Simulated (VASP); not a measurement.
Write the native input for VASP 6.6.1 that does the following.

```yaml
Task: single point
Functional: PBE
Dispersion: D3(BJ)
Potentials_or_basis: VASP PAW PBE potentials, release 64 (H, Br, N)
Cutoff: 520 eV
k_mesh: 2 × 2 × 2
Occupations: fermi-dirac, width 0.05 eV
Spin: no spin polarisation
Dipole_correction: no
Further_INCAR_settings: LREAL = Auto; ALGO = Fast; EDIFF = 1e-06; NBANDS = 48
```

The structure of H15Br4N4 (a cell with a defect) lies in POSCAR:

```
H15Br4N4
1.0
   -4.0800000000      4.0800000000      4.0800000000
    4.0800000000     -4.0800000000      4.0800000000
    4.0800000000      4.0800000000     -4.0800000000
H Br N
15 4 4
Direct
    0.0966421569     -0.0912867647      0.0618014706
    0.7679044118      0.2916666667      0.3736887255
    0.5146323529      0.8655392157      0.4916666667
    0.5528553922      0.7091911765      0.0224877451
    0.3677941176      0.0016053922      0.5008700980
   -0.0097794118     -0.0397916667      0.8269485294
    0.0279901961      0.3175735294      0.4622303922
    0.6839338235      0.1771813725      0.6527573529
    0.3232475490      0.4078921569     -0.1482720588
    0.0064460784      0.5512009804      0.4297549020
   -0.1626960784      0.8615441176     -0.0530882353
   -0.0203676471      0.5099877451      0.6458946078
    1.0318014706      0.1402941176      0.0818259804
    0.5422671569      0.0218995098      0.3687745098
    0.5802205882      0.4809191176      0.0649632353
    0.5547671569      0.5148897059      0.5216421569
   -0.0303308824     -0.0177941176      0.4860416667
   -0.0268750000      0.4877328431      0.0042156863
    0.5093872549      0.0265441176     -0.0019362745
   -0.0005882353     -0.0267156863     -0.0093872549
    0.4855882353      0.5379289216     -0.0193014706
    0.5321691176      0.0190931373      0.5052083333
   -0.0426348039      0.4260539216      0.4929779412
```

The input as run:

INCAR

```
SYSTEM = H15Br4N4
ALGO = Fast
EDIFF = 1E-6
ENCUT = 520
GGA = PE
ISIF = 2
ISMEAR = -1
IVDW = 12
LASPH = .True.
LCHARG = .False.
LREAL = Auto
LWAVE = .False.
NBANDS = 48
NELM = 100
PREC = Accurate
SIGMA = 0.05
```

KPOINTS

```
k-points
0
Gamma
  2 2 2
  0 0 0
```

Potentials or basis: VASP PAW PBE potentials, release 64 (H, Br, N).

Command:

```bash
$ cat potpaw_PBE.64/H/POTCAR potpaw_PBE.64/Br/POTCAR potpaw_PBE.64/N/POTCAR > POTCAR
$ mpirun -np 1 vasp_std > vasp.out
```

It gave:

- Pressure: -1.4 GPa
- Largest force: 5.491 eV/Å
- Band gap on the k mesh: none (metal or under the smearing width)
- Dispersion energy per atom: -0.079 eV

Caveat: the k mesh is coarse (spacing up to 0.54 Å⁻¹), so the values aren't converged; an odd number of electrons without spin polarisation forces a metal; a magnetic or distorted state may lie lower.

It took 2.4 min on 1 thread of Intel(R) Xeon(R) Platinum 8488C (Sapphire Rapids) (shared host), peak memory 0.4 GiB.
